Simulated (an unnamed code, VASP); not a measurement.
# SrFe2As2 in two plane-wave programs, part 2 of 3

Aim: how closely do two programs agree when they are given the same cell, functional and k mesh? The cell is taken from a series of VASP runs on this material, whose earlier steps may have relaxed, scaled or displaced it; both programs get it as it stands.

VASP 6.6.1 and the unnamed code.

So far: Starting point; VASP: single point, LDA.

## (3) the unnamed code: single point, LDA

Level of this step: the unnamed code beside VASP: Kohn-Sham DFT, plane waves, LDA (unnamed code).

The unnamed code runs on its default PAW (the set named soft_2) files.

The same cell, functional (in two slightly different forms), mesh and smearing now go to the unnamed code, which takes its cutoff from its data sets.

input.yaml reads:

```yaml
crystal:
  lattice:
    - [0.0, 2.78915, 6.14825]
    - [2.75875, 0.0, 6.14825]
    - [2.75875, 2.78915, 0.0]
  atoms:
    - { symbol: Sr, position: [0.0, 0.0, 0.0] }
    - { symbol: As, position: [0.6388, 0.6388, 0.3612] }
    - { symbol: As, position: [0.3612, 0.3612, 0.6388] }
    - { symbol: Fe, position: [0.25, 0.25, 0.25], spin: 3.0 }
    - { symbol: Fe, position: [0.75, 0.75, 0.75], spin: -3.0 }
hamiltonian:
  xc: lda
  pseudopotentials: { kind: paw }
magnetization:
  spin_polarized: true
kpoints:
  mp_grid: { grid: [8, 8, 8] }
scf:
  occupations: { method: methfessel_paxton, width: 0.1 }
  n_extra_bands: 10
output:
  forces: true
  stress: true
  eigenvalues: true
```

The run is started by

```sh
dft run input.yaml --threads 2 --pin off --max-ram 4608MiB --backend cpu --events-out ev --progress --plain --runs-dir out
```

Numbers of over 12 decimals in the logs are rounded to 6 here.

The program printed:

```text
scf.n_extra_bands = 10 over 36 filled bands (N_el = 72.0): the run solves 46 bands
Engine: dft, aarch64-unknown-linux-gnu
Pseudopotentials: kind: paw
Pseudopotential: Sr, paw, valence charge 10, recommended cutoff 420 eV (normal), Sr.paw
Pseudopotential: As, paw, valence charge 15, recommended cutoff 420 eV (normal), As.paw
Pseudopotential: Fe, paw, valence charge 16, recommended cutoff 420 eV (normal), Fe.paw
Functional definition: SPW92
  exchange = slater_x
  correlation = pw_c
Crystal: 5 atoms, lattice volume = 94.616 Å³
Basis set: ecut = 420 eV, 1889 PW (Γ)
Bands: 46, of which v1, the nominal top of the filled ones, is band 36 counted from 1 (35 counted from 0)
Symmetry: 4 space group operations
Space group: F222 (ITA 22), of the structure as read, at distance tolerance 4.6e-5 Å
Magnetic group: BNS 69.525 (UNI 623), of the structure as read, at distance tolerance 4.6e-5 Å
k-points: 95 of 512 (time reversal used)
Non-local potential: Sr, projectors of the file, l = 0: 3, l = 1: 2, l = 2: 2
Non-local potential: As, projectors of the file, l = 0: 2, l = 1: 2, l = 2: 3, l = 3: 1
Non-local potential: Fe, projectors of the file, l = 0: 3, l = 1: 2, l = 2: 3, l = 3: 1
PAW form: soft (Blöchl's): semilocal exchange-correlation on the pseudo side does not see the compensation charge
PAW frozen core: Sr, regenerated for the run's functional, and the local potential with it (the file was generated under x = pbe(κ = 0.804, μ = 0.219515), c = pbe(β = 0.066725))
PAW frozen core: As, regenerated for the run's functional, and the local potential with it (the file was generated under x = pbe(κ = 0.804, μ = 0.219515), c = pbe(β = 0.066725))
PAW frozen core: Fe, regenerated for the run's functional, and the local potential with it (the file was generated under x = pbe(κ = 0.804, μ = 0.219515), c = pbe(β = 0.066725))
PAW one-centre angular grid: Sr, 110 points (default); XC on 64 Gauss nodes
PAW one-centre angular grid: As, 590 points (default); XC on 64 Gauss nodes
PAW one-centre angular grid: Fe, 590 points (default); XC on 64 Gauss nodes
Initial density: superposition of atomic densities (chi_scale 0.1, normalization cell, long waves kept (reshape's long-wave potential 0.03 eV rms))
Starting moments: Σ|m| = 6 μB on 2 of 5 sites
Starting magnetic order: antiferromagnet; an inversion exchanges its spin sublattices: spin-degenerate at every k-point
Initial wavefunctions: pseudopotential atomic-orbital guess
Functional: x = slater, c = lda
iter 1 solved again at ethr=2.66e-3 eV; its pass at ethr=3.10e-3 eV (dr2=1.92e0 eV) is discarded
SCF iter   1: F=—  HF=-21833.086350 eV  |F-HF|=—  |Δ(HF+E_count)|=         —  Δρ=4.19e-2 (↑4.19e-2 ↓4.19e-2)  dr2=2.09e0  dr2_m=1.14e0  M=0.000 μB ∫|m|=4.545 μB  β_m=0.30  ethr=2.66e-3  ⟨swp⟩=1.4  Hψ=47712  notcnv=0
Mixer restart at iter 1: flushing history
preconditioner: auto → Kerker (q_TF=auto, 2.607 Å⁻¹)  [metal: Δε(μ)=0.014 eV  Ē_g=9.169 eV  σ=0.100 eV  W_gap=0.08  n_scr=32 (ndim 8)  ℏωp=22.3 eV  f_vac=0.000  D(μ)=8.13/eV (n_scr^D=118)]
spin=Collinear: Kerker preconditioning applied to the charge; magnetization (m = ρ↑ − ρ↓) channel mixes plain (no charge-response kernel on spin).
SCF iter   2: F=—  HF=-21833.078072 eV  |F-HF|=—  |Δ(HF+E_count)|=   8.28e-3  Δρ=3.51e-2 (↑3.51e-2 ↓3.51e-2)  dr2=1.13e0  dr2_m=8.86e-1  M=0.000 μB ∫|m|=4.306 μB  β_m=0.65  ethr=2.66e-3  ⟨swp⟩=2.3  Hψ=10865  notcnv=0  defer=6
SCF iter   3: F=—  HF=-21834.426090 eV  |F-HF|=—  |Δ(HF+E_count)|=    1.35e0  Δρ=3.02e-2 (↑3.02e-2 ↓3.02e-2)  dr2=4.28e-1  dr2_m=7.24e-1  M=0.000 μB ∫|m|=3.518 μB  β_m=0.82  ethr=1.56e-3  ⟨swp⟩=3.1  Hψ=15705  notcnv=0  defer=24
SCF iter   4: F=—  HF=-21834.433634 eV  |F-HF|=—  |Δ(HF+E_count)|=   7.54e-3  Δρ=1.44e-2 (↑1.44e-2 ↓1.44e-2)  dr2=6.43e-1  dr2_m=1.02e-1  M=-0.000 μB ∫|m|=3.038 μB  β_m=0.91  ethr=5.95e-4  ⟨swp⟩=2.8  Hψ=17937  notcnv=0  defer=696
SCF iter   5: F=—  HF=-21834.388009 eV  |F-HF|=—  |Δ(HF+E_count)|=   4.56e-2  Δρ=8.57e-3 (↑8.57e-3 ↓8.57e-3)  dr2=2.33e-1  dr2_m=6.44e-3  M=0.000 μB ∫|m|=2.794 μB  β_m=0.71  ethr=5.95e-4  ⟨swp⟩=3.0  Hψ=16198  notcnv=0  defer=696
SCF iter   6: F=—  HF=-21834.357514 eV  |F-HF|=—  |Δ(HF+E_count)|=   3.05e-2  Δρ=6.80e-3 (↑6.80e-3 ↓6.80e-3)  dr2=1.27e-1  dr2_m=8.14e-3  M=-0.000 μB ∫|m|=2.870 μB  β_m=0.86  ethr=3.23e-4  ⟨swp⟩=2.0  Hψ=15703  notcnv=0  defer=678
SCF iter   7: F=—  HF=-21834.346766 eV  |F-HF|=—  |Δ(HF+E_count)|=   1.07e-2  Δρ=1.23e-3 (↑1.23e-3 ↓1.23e-3)  dr2=8.32e-3  dr2_m=3.75e-4  M=-0.000 μB ∫|m|=3.020 μB  β_m=0.86  ethr=1.76e-4  ⟨swp⟩=2.0  Hψ=12220  notcnv=0  defer=692
SCF iter   8: F=—  HF=-21834.346180 eV  |F-HF|=—  |Δ(HF+E_count)|=   5.86e-4  Δρ=1.16e-3 (↑1.14e-3 ↓1.16e-3)  dr2=6.53e-3  dr2_m=1.49e-4  M=0.000 μB ∫|m|=3.049 μB  β_m=0.92  ethr=1.16e-5  ⟨swp⟩=1.0  Hψ=10368  notcnv=0  defer=692
[...]
iteration 11: the input's own smearing fills from here on; a Gaussian of 0.1 eV has filled iterations ahead of it
SCF iter  12: F=—  HF=-21834.333613 eV  |F-HF|=—  |Δ(HF+E_count)|=   1.46e-4  S|Δr|=    0.00e0  Δρ=1.08e-3 (↑1.08e-3 ↓6.43e-4)  dr2=2.74e-3  dr2_m=4.69e-5  M=-0.006 μB ∫|m|=3.105 μB  β_m=0.37  ethr=2.39e-7  ⟨swp⟩=2.0  Hψ=14898  notcnv=0  defer=692  recentre
SCF iter  13: F=—  HF=-21834.333464 eV  |F-HF|=—  |Δ(HF+E_count)|=   1.49e-4  S|Δr|=    0.00e0  Δρ=5.64e-4 (↑5.55e-4 ↓5.64e-4)  dr2=1.27e-3  dr2_m=2.55e-5  M=0.006 μB ∫|m|=3.100 μB  β_m=0.26  ethr=2.39e-7  ⟨swp⟩=2.0  Hψ=14917  notcnv=0  defer=692
SCF iter  14: F=—  HF=-21834.333427 eV  |F-HF|=—  |Δ(HF+E_count)|=   3.69e-5  S|Δr|=    0.00e0  Δρ=1.01e-4 (↑1.01e-4 ↓7.41e-5)  dr2=5.46e-5  dr2_m=2.00e-6  M=-0.001 μB ∫|m|=3.100 μB  β_m=0.28  ethr=2.39e-7  ⟨swp⟩=2.0  Hψ=8863  notcnv=0  defer=692
SCF iter  15: F=—  HF=-21834.333421 eV  |F-HF|=—  |Δ(HF+E_count)|=   5.60e-6  S|Δr|=    0.00e0  Δρ=5.96e-5 (↑5.96e-5 ↓5.55e-5)  dr2=4.49e-6  dr2_m=2.19e-6  M=0.000 μB ∫|m|=3.102 μB  β_m=0.36  ethr=7.59e-8  ⟨swp⟩=1.9  Hψ=8682  notcnv=0  defer=692
SCF iter  16: F=—  HF=-21834.333421 eV  |F-HF|=—  |Δ(HF+E_count)|=   8.61e-8  S|Δr|=    0.00e0  Δρ=5.85e-5 (↑5.85e-5 ↓2.92e-5)  dr2=1.54e-6  dr2_m=1.57e-6  M=-0.000 μB ∫|m|=3.104 μB  β_m=0.59  ethr=6.23e-9  ⟨swp⟩=2.0  Hψ=10229  notcnv=0  defer=692
SCF iter  17: F=—  HF=-21834.333422 eV  |F-HF|=—  |Δ(HF+E_count)|=   9.29e-7  S|Δr|=    0.00e0  Δρ=5.20e-5 (↑3.14e-5 ↓5.20e-5)  dr2=4.81e-6  dr2_m=4.97e-7  M=0.000 μB ∫|m|=3.106 μB  β_m=0.86  ethr=2.13e-9  ⟨swp⟩=2.0  Hψ=10597  notcnv=0  defer=692
SCF iter  18: F=—  HF=-21834.333422 eV  |F-HF|=—  |Δ(HF+E_count)|=   3.17e-7  S|Δr|=    0.00e0  Δρ=3.10e-5 (↑3.10e-5 ↓2.04e-5)  dr2=1.40e-6  dr2_m=1.34e-7  M=-0.000 μB ∫|m|=3.109 μB  β_m=0.71  ethr=2.13e-9  ⟨swp⟩=2.0  Hψ=11854  notcnv=0  defer=692
SCF iter  19: F=—  HF=-21834.333422 eV  |F-HF|=—  |Δ(HF+E_count)|=   8.50e-8  S|Δr|=    0.00e0  Δρ=3.04e-5 (↑3.04e-5 ↓1.35e-5)  dr2=2.25e-6  dr2_m=6.93e-8  M=-0.000 μB ∫|m|=3.110 μB  β_m=0.86  ethr=1.95e-9  ⟨swp⟩=1.7  Hψ=8582  notcnv=0  defer=692
SCF iter  20: F=—  HF=-21834.333422 eV  |F-HF|=—  |Δ(HF+E_count)|=   1.04e-7  S|Δr|=    0.00e0  Δρ=6.39e-6 (↑3.39e-6 ↓6.39e-6)  dr2=1.17e-7  dr2_m=2.43e-9  M=0.000 μB ∫|m|=3.110 μB  β_m=0.90  ethr=1.95e-9  ⟨swp⟩=1.5  Hψ=8333  notcnv=0  defer=692
SCF iter  21: F=-21834.333422 eV  HF=-21834.333422 eV  |F-HF|=2.69e-8  |Δ(HF+E_count)|=   6.34e-9  S|Δr|=    0.00e0  Δρ=3.14e-6 (↑3.14e-6 ↓2.21e-6)  dr2=2.63e-8  dr2_m=5.68e-10  M=0.000 μB ∫|m|=3.110 μB  ethr=1.39e-10  ⟨swp⟩=10.3  Hψ=33385  notcnv=0
SCF 1 converged in 21 iterations: F = -21834.333422 eV  dr2 = 2.63e-8
  greatest PAW one-centre occupation: 1.003 electrons in one spin orbital (limit 2), on the Fe atom at site 3 (counted from 0), in its partial waves of l = 1
this state was not tested for a lower state beside it, because cold or Methfessel-Paxton smearing, or corrected tetrahedra, fill the levels in a way that the test cannot read (fill_not_monotonic; see scf.lower_state_search)
SCF converged after 21 iterations
Magnetization: 0.0000 μB (36.0000 up, 36.0000 down)
Absolute magnetization: 3.1129 μB (∫|ρ↑−ρ↓|, with the PAW one-centre terms)
Spin contamination: 0.9912 ħ² per cell (⟨S²⟩ above its minimum at these occupations)
Per-site moments (μB) at R_I (Å): [(-3.249701880827281e-7, 1.338161), (-5.242751663255705e-7, 0.986317), (-5.242751661467226e-7, 0.986317), (1.384944, 0.986317), (-1.384928, 0.986317)]
Free energy (F): -21834.333422 eV
Harris-Foulkes:  -21834.333422 eV  (|F-HF|=2.69e-8)
Internal energy: -21834.336518 eV  (E = F + TS)
E sigma→0 (E₀):  -21834.334196 eV
Entropy (-TS):   0.003096 eV (0.619 meV/atom)
Fermi energy:    12.200715 eV
--- Per-component energies (eV) ---
  E_band       = -1080.691723
  E_kinetic    = 1159.901609
  E_local      = -10962.868690  (includes V_loc(G=0)·N_el)
  E_nonlocal   = -676.407633
  E_hartree    = 5108.055668
  E_xc         = -564.476017
  E_vxc        = -625.175238  (∫ρ·V_xc dr)
  E_paw        = -8718.830798  (= ΣΔE_a)
  E_vpaw       = -192.245574  (= ΣTr[D̂ρ^β])
  E_aug_tail   = 0.001637  (compensation charges beyond the density's cutoff)
  E_ewald      = -7184.959961
  E_core_change = 5.247667  (= ΣΔE_core)
  E_smearing   = 0.003096  (= −TS)
  E_closure    = -0.000000  (closes the sum)
  Σ components = -21834.333422   (vs F -21834.333422, Δ=0.00e0)
--- Forces (eV/Å), atoms counted from 1 ---
  atom   1  Sr     0.00000000     0.00000000     0.00000000
  atom   2  As     0.00000000     0.00000000     1.53603158
  atom   3  As     0.00000000     0.00000000    -1.53603158
  atom   4  Fe     0.00000000     0.00000000     0.00000000
  atom   5  Fe     0.00000000     0.00000000     0.00000000
  max |Σ_I F_I| component: 0.00e0 eV/Å
--- Stress (GPa, compression-positive) ---
       -9.051209       0.000000       0.000000
        0.000000     -10.187969       0.000000
        0.000000       0.000000     -10.883307
  P = ⅓ Tr σ = -10.0408 GPa (-100.408 kbar)
--- Band table (eV; the first three rows and the last of 190) ---
  k-point 0 ↑: bands = [... 32 lower, 11.8063, 12.1271, 12.1282, 12.1620, 12.8913, 12.8931, 14.4570, 14.4834, ... 6 higher]
  k-point 1 ↑: bands = [... 32 lower, 11.7201, 11.9188, 12.0323, 12.1499, 12.7968, 12.9615, 14.0900, 14.2407, ... 6 higher]
  k-point 2 ↑: bands = [... 32 lower, 11.4085, 11.7352, 11.7734, 12.0823, 12.5408, 13.1596, 13.8812, 14.2710, ... 6 higher]
  k-point 94 ↓: bands = [... 32 lower, 11.2752, 12.2532, 12.2549, 12.2579, 12.3584, 12.8918, 13.6515, 14.4847, ... 6 higher]
```

It took 82 s on 2 threads of Arm Neoverse V2, shared host; peak memory 0.77 GiB; 2.7 min of CPU time.

The run ends at a pressure of -10.04 GPa, with forces up to 1.5 eV/Å.

## (4) Differences

Known differences besides the potentials themselves: the two LDA forms differ slightly; the data sets hold 72 valence electrons in the unnamed code (default PAW (the set named soft_2) files) and 36 in VASP; the cutoff is 420 eV in the unnamed code and 400 eV in VASP; VASP's log shows a relativistic correction to its local exchange, the unnamed code's none; site moments are counted in spheres of each program's own size. Total energies have different zeros and are not compared.

Both answers:

```tsv
quantity	unnamed code	VASP	difference
pressure (GPa)	-10.04	-10.73	+0.69
moment on Fe4 (μB)	1.39	1.13	+0.26
moment on Fe5 (μB)	-1.39	-1.13	-0.26
```

Forces (eV/Å; atoms numbered as in POSCAR):

```tsv
atom	unnamed code x, y, z	VASP x, y, z
Sr1	0.000, 0.000, 0.000	0.000, 0.000, 0.000
As2	0.000, 0.000, 1.536	0.000, 0.000, 1.679
As3	0.000, 0.000, -1.536	0.000, 0.000, -1.679
Fe4	0.000, 0.000, 0.000	0.000, 0.000, 0.000
Fe5	0.000, 0.000, 0.000	0.000, 0.000, 0.000
```

The forces differ by 52 meV/Å r.m.s., which is 8.5 % of the r.m.s. force of 0.61 eV/Å (both taken over all components).

## (5) Other set-ups

Further runs change the set-up of one program: the unnamed code's method, potentials or start, or VASP's data sets, cutoff or form of LDA. The table gives the unnamed code less VASP for each quantity, since a change that brings one quantity closer may part another. Site moments also change with the sphere that a data set brings.

```tsv
run	r.m.s. force difference (meV/Å)	pressure (GPa)	moment on Fe4 (μB)	moment on Fe5 (μB)
as above	52	0.69	0.26	-0.26
cores kept as stored	53	0.74	0.25	-0.25
The unnamed code's larger PAW set (cutoff 950 eV)	54	0.70	0.26	-0.26
norm-conserving potentials (cutoff 1225 eV)	107	1.5	0.47	-0.47
```

Wall times of the further runs, in the table's order: the unnamed code 85 s, the unnamed code 4 min and the unnamed code 3.6 min, on 2 threads of Arm Neoverse V2, shared host.

## (6) the unnamed code: single point, PBEsol

With cell and atoms fixed, the geometry can't cause a difference; cores, projectors, grids and the points listed under the comparison can.

The cell is taken from a series of VASP runs on this material, whose earlier steps may have relaxed, scaled or displaced it; both programs get it as it stands.

input.yaml, the sections that differ from step 3:

```yaml
crystal:
  lattice:
    - [0.0, 2.78915, 6.14825]
    - [2.75875, 0.0, 6.14825]
    - [2.75875, 2.78915, 0.0]
  atoms:
    - { symbol: Sr, position: [0.0, 0.0, 0.0] }
    - { symbol: As, position: [0.6388, 0.6388, 0.3612] }
    - { symbol: As, position: [0.3612, 0.3612, 0.6388] }
    - { symbol: Fe, position: [0.25, 0.25, 0.25], spin: 3.0 }
    - { symbol: Fe, position: [0.75, 0.75, 0.75], spin: 3.0 }
hamiltonian:
  xc: pbesol
  pseudopotentials: { kind: paw }
output:
  forces: true
  stress: true
  eigenvalues: true
  write_density: true
  write_potential: true
  elf: true
  volumetric_format: npy
# magnetization, kpoints, scf: as in step 3
```

The program printed:

```text
[...]
k-point 1 ↑: bands = [... 32 lower, 11.8661, 12.1105, 12.1716, 12.3242, 13.0500, 13.1919, 14.3462, 14.4786, ... 6 higher]
  k-point 2 ↑: bands = [... 32 lower, 11.4548, 11.9100, 11.9300, 12.3261, 12.8076, 13.3849, 14.1247, 14.4895, ... 6 higher]
  k-point 94 ↓: bands = [... 32 lower, 11.3758, 12.3839, 12.3868, 12.4303, 12.5812, 13.1263, 13.9109, 14.7279, ... 6 higher]
[key lines of the parts left out:]
SCF converged after 11 iterations
Magnetization: 0.0000 μB (36.0000 up, 36.0000 down)
Free energy (F): -22018.627423 eV
Fermi energy:    12.436449 eV
P = ⅓ Tr σ = -5.6887 GPa (-56.887 kbar)
```

Elapsed: 7.1 min, on 2 threads; peak memory 2.6 GiB.

The run ends at a pressure of -5.69 GPa, with forces up to 1.1 eV/Å.

## (7) VASP: single point, PBEsol

The same cell, functional, mesh and smearing now go to VASP, with its own data sets and cutoff.

INCAR reads:

```
SYSTEM = SrFe2As2
PREC = Accurate
ENCUT = 400
EDIFF = 1E-06
NELM = 150
ISMEAR = 1
SIGMA = 0.1
LREAL = .FALSE.
ALGO = Normal
GGA = PS
NBANDS = 26
ISPIN = 2
MAGMOM = 0 0 0 3 3
LMAXMIX = 4
LORBIT = 11
LWAVE = .FALSE.
LCHARG = .FALSE.
KPAR = 4
```

POSCAR reads:

```
SrFe2As2
1.0
    0.0000000000      2.7891500000      6.1482500000
    2.7587500000      0.0000000000      6.1482500000
    2.7587500000      2.7891500000      0.0000000000
Sr As Fe
1 2 2
Direct
    0.0000000000      0.0000000000      0.0000000000
    0.6388000000      0.6388000000      0.3612000000
    0.3612000000      0.3612000000      0.6388000000
    0.2500000000      0.2500000000      0.2500000000
    0.7500000000      0.7500000000      0.7500000000
```

KPOINTS reads:

```
Automatic mesh
0
Gamma
8 8 8
0 0 0
```

PAW data sets: Sr_sv, As and Fe (PBE family, release 64).

The run is started by

```sh
mpirun -np 4 vasp_std
```

The program printed:

```text
[banner, memory and clock lines left out]
running    4 mpi-ranks, on    1 nodes
[...]
|                                                                             |
|               ----> ADVICE to this user running VASP <----                  |
|                                                                             |
|     You enforced a specific xc type in the INCAR file but a different       |
|     [... a line on the potential file left out ...]
|     I HOPE YOU KNOW WHAT YOU ARE DOING!                                     |
|                                                                             |

 LDA part: xc-table for (Slater+PW92), standard interpolation
 POSCAR, INCAR and KPOINTS ok, starting setup
[...]
entering main loop
       N       E                     dE             d eps       ncg     rms          rms(c)
DAV:   1     0.240997607307E+03    0.24100E+03   -0.13173E+04  9880   0.114E+03
DAV:   2    -0.148921444541E+02   -0.25589E+03   -0.24466E+03  9892   0.301E+02
DAV:   3    -0.350814178760E+02   -0.20189E+02   -0.19336E+02 12998   0.914E+01
DAV:   4    -0.361088177257E+02   -0.10274E+01   -0.10187E+01 16404   0.196E+01
[...]
DAV:  15    -0.324842608573E+02   -0.78690E-05   -0.65326E-05 14890   0.625E-02    0.280E-02
DAV:  16    -0.324842593581E+02    0.14992E-05   -0.12147E-05 13526   0.310E-02    0.157E-02
DAV:  17    -0.324842594798E+02   -0.12171E-06   -0.26875E-06  7598   0.194E-02
   1 F= -.32484259E+02 E0= -.32484683E+02  d E =0.127095E-02  mag=     1.0370
```

OUTCAR, selected parts (step 7):

```text
  Total       -4.9015723     -5.4040288     -5.6260131      0.0000000      0.0000000      0.0000000
  in kB      -83.0004156    -91.5087255    -95.2676805      0.0000000      0.0000000      0.0000000
  external PRESSURE =     -89.9256072 kB  Pullay stress =       0.0000000 kB

 POSITION                                       TOTAL-FORCE (eV/Angst)
 -----------------------------------------------------------------------------------
      0.00000      0.00000      0.00000        -0.000000      0.000000      0.000000
      2.75875      2.78915      7.85500        -0.000000      0.000000      1.484689
      2.75875      2.78915      4.44150        -0.000000      0.000000     -1.484689
      1.37938      1.39457      3.07412         0.000000     -0.000000      0.000000
      4.13813      4.18372      9.22237        -0.000000      0.000000      0.000000
 -----------------------------------------------------------------------------------
    total drift:                                0.000000     -0.000000      0.000000

  FREE ENERGIE OF THE ION-ELECTRON SYSTEM (eV)
  ---------------------------------------------------
  free  energy   TOTEN  =       -32.4842594798 eV

  energy  without entropy=      -32.4855304255  energy(sigma->0) =      -32.48468313

 magnetization (x)
# of ion       s       p       d       tot
------------------------------------------
    1        0.000   0.000  -0.001   0.000
    2       -0.001  -0.034   0.001  -0.034
    3       -0.001  -0.034   0.001  -0.034
    4        0.004   0.004   0.549   0.557
    5        0.004   0.004   0.549   0.557
--------------------------------------------------
tot          0.007  -0.061   1.100   1.047

[... 2 parts as in an earlier step ...]

[... 1 further part left out ...]
[key lines of the parts left out:]
E-fermi :   4.8602
```

The run ends at a pressure of -8.99 GPa, with forces up to 1.5 eV/Å.

## (8) Differences

What differs besides the data sets and the points named for the pairs above, as far as they apply: the unnamed code makes its cores anew for this functional, VASP keeps those of its PBE data sets; VASP leaves aspherical gradient terms in its spheres out (LASPH is not set), the unnamed code keeps them. Total energies have different zeros and are not compared.

Both answers:

```tsv
quantity	unnamed code	VASP	difference
pressure (GPa)	-5.69	-8.99	+3.30
total moment (μB)	0.00	1.04	-1.04
moment on Fe4 (μB)	1.69	0.56	+1.14
moment on Fe5 (μB)	-1.69	0.56	-2.25
```

Forces (eV/Å; atoms numbered as in POSCAR):

```tsv
atom	unnamed code x, y, z	VASP x, y, z
Sr1	0.000, 0.000, 0.000	0.000, 0.000, 0.000
As2	0.000, 0.000, 1.071	0.000, 0.000, 1.485
As3	0.000, 0.000, -1.071	0.000, 0.000, -1.485
Fe4	0.000, 0.000, 0.000	0.000, 0.000, 0.000
Fe5	0.000, 0.000, 0.000	0.000, 0.000, 0.000
```

The forces differ by 151 meV/Å r.m.s., which is 27.9 % of the r.m.s. force of 0.54 eV/Å (both taken over all components). By their total or site moments the two runs ended in different magnetic states: the unnamed code left the typed order; the other differences may follow from that, so they don't measure the programs' precision.

(Continued in part 3 of 3.)

[Lines on the potential files, build, host, timing and source positions are cut from VASP's logs without a mark.]

[Logs are printed without paths, hosts, clocks, repeated set-up lines and the standing remarks that a program may print on its own settings, such as how far it seeks lower states.]

[Hosts, paths, dates, database ids (printed as entryN), source tags and the programs' standing remarks are cut or masked in the printed files.]
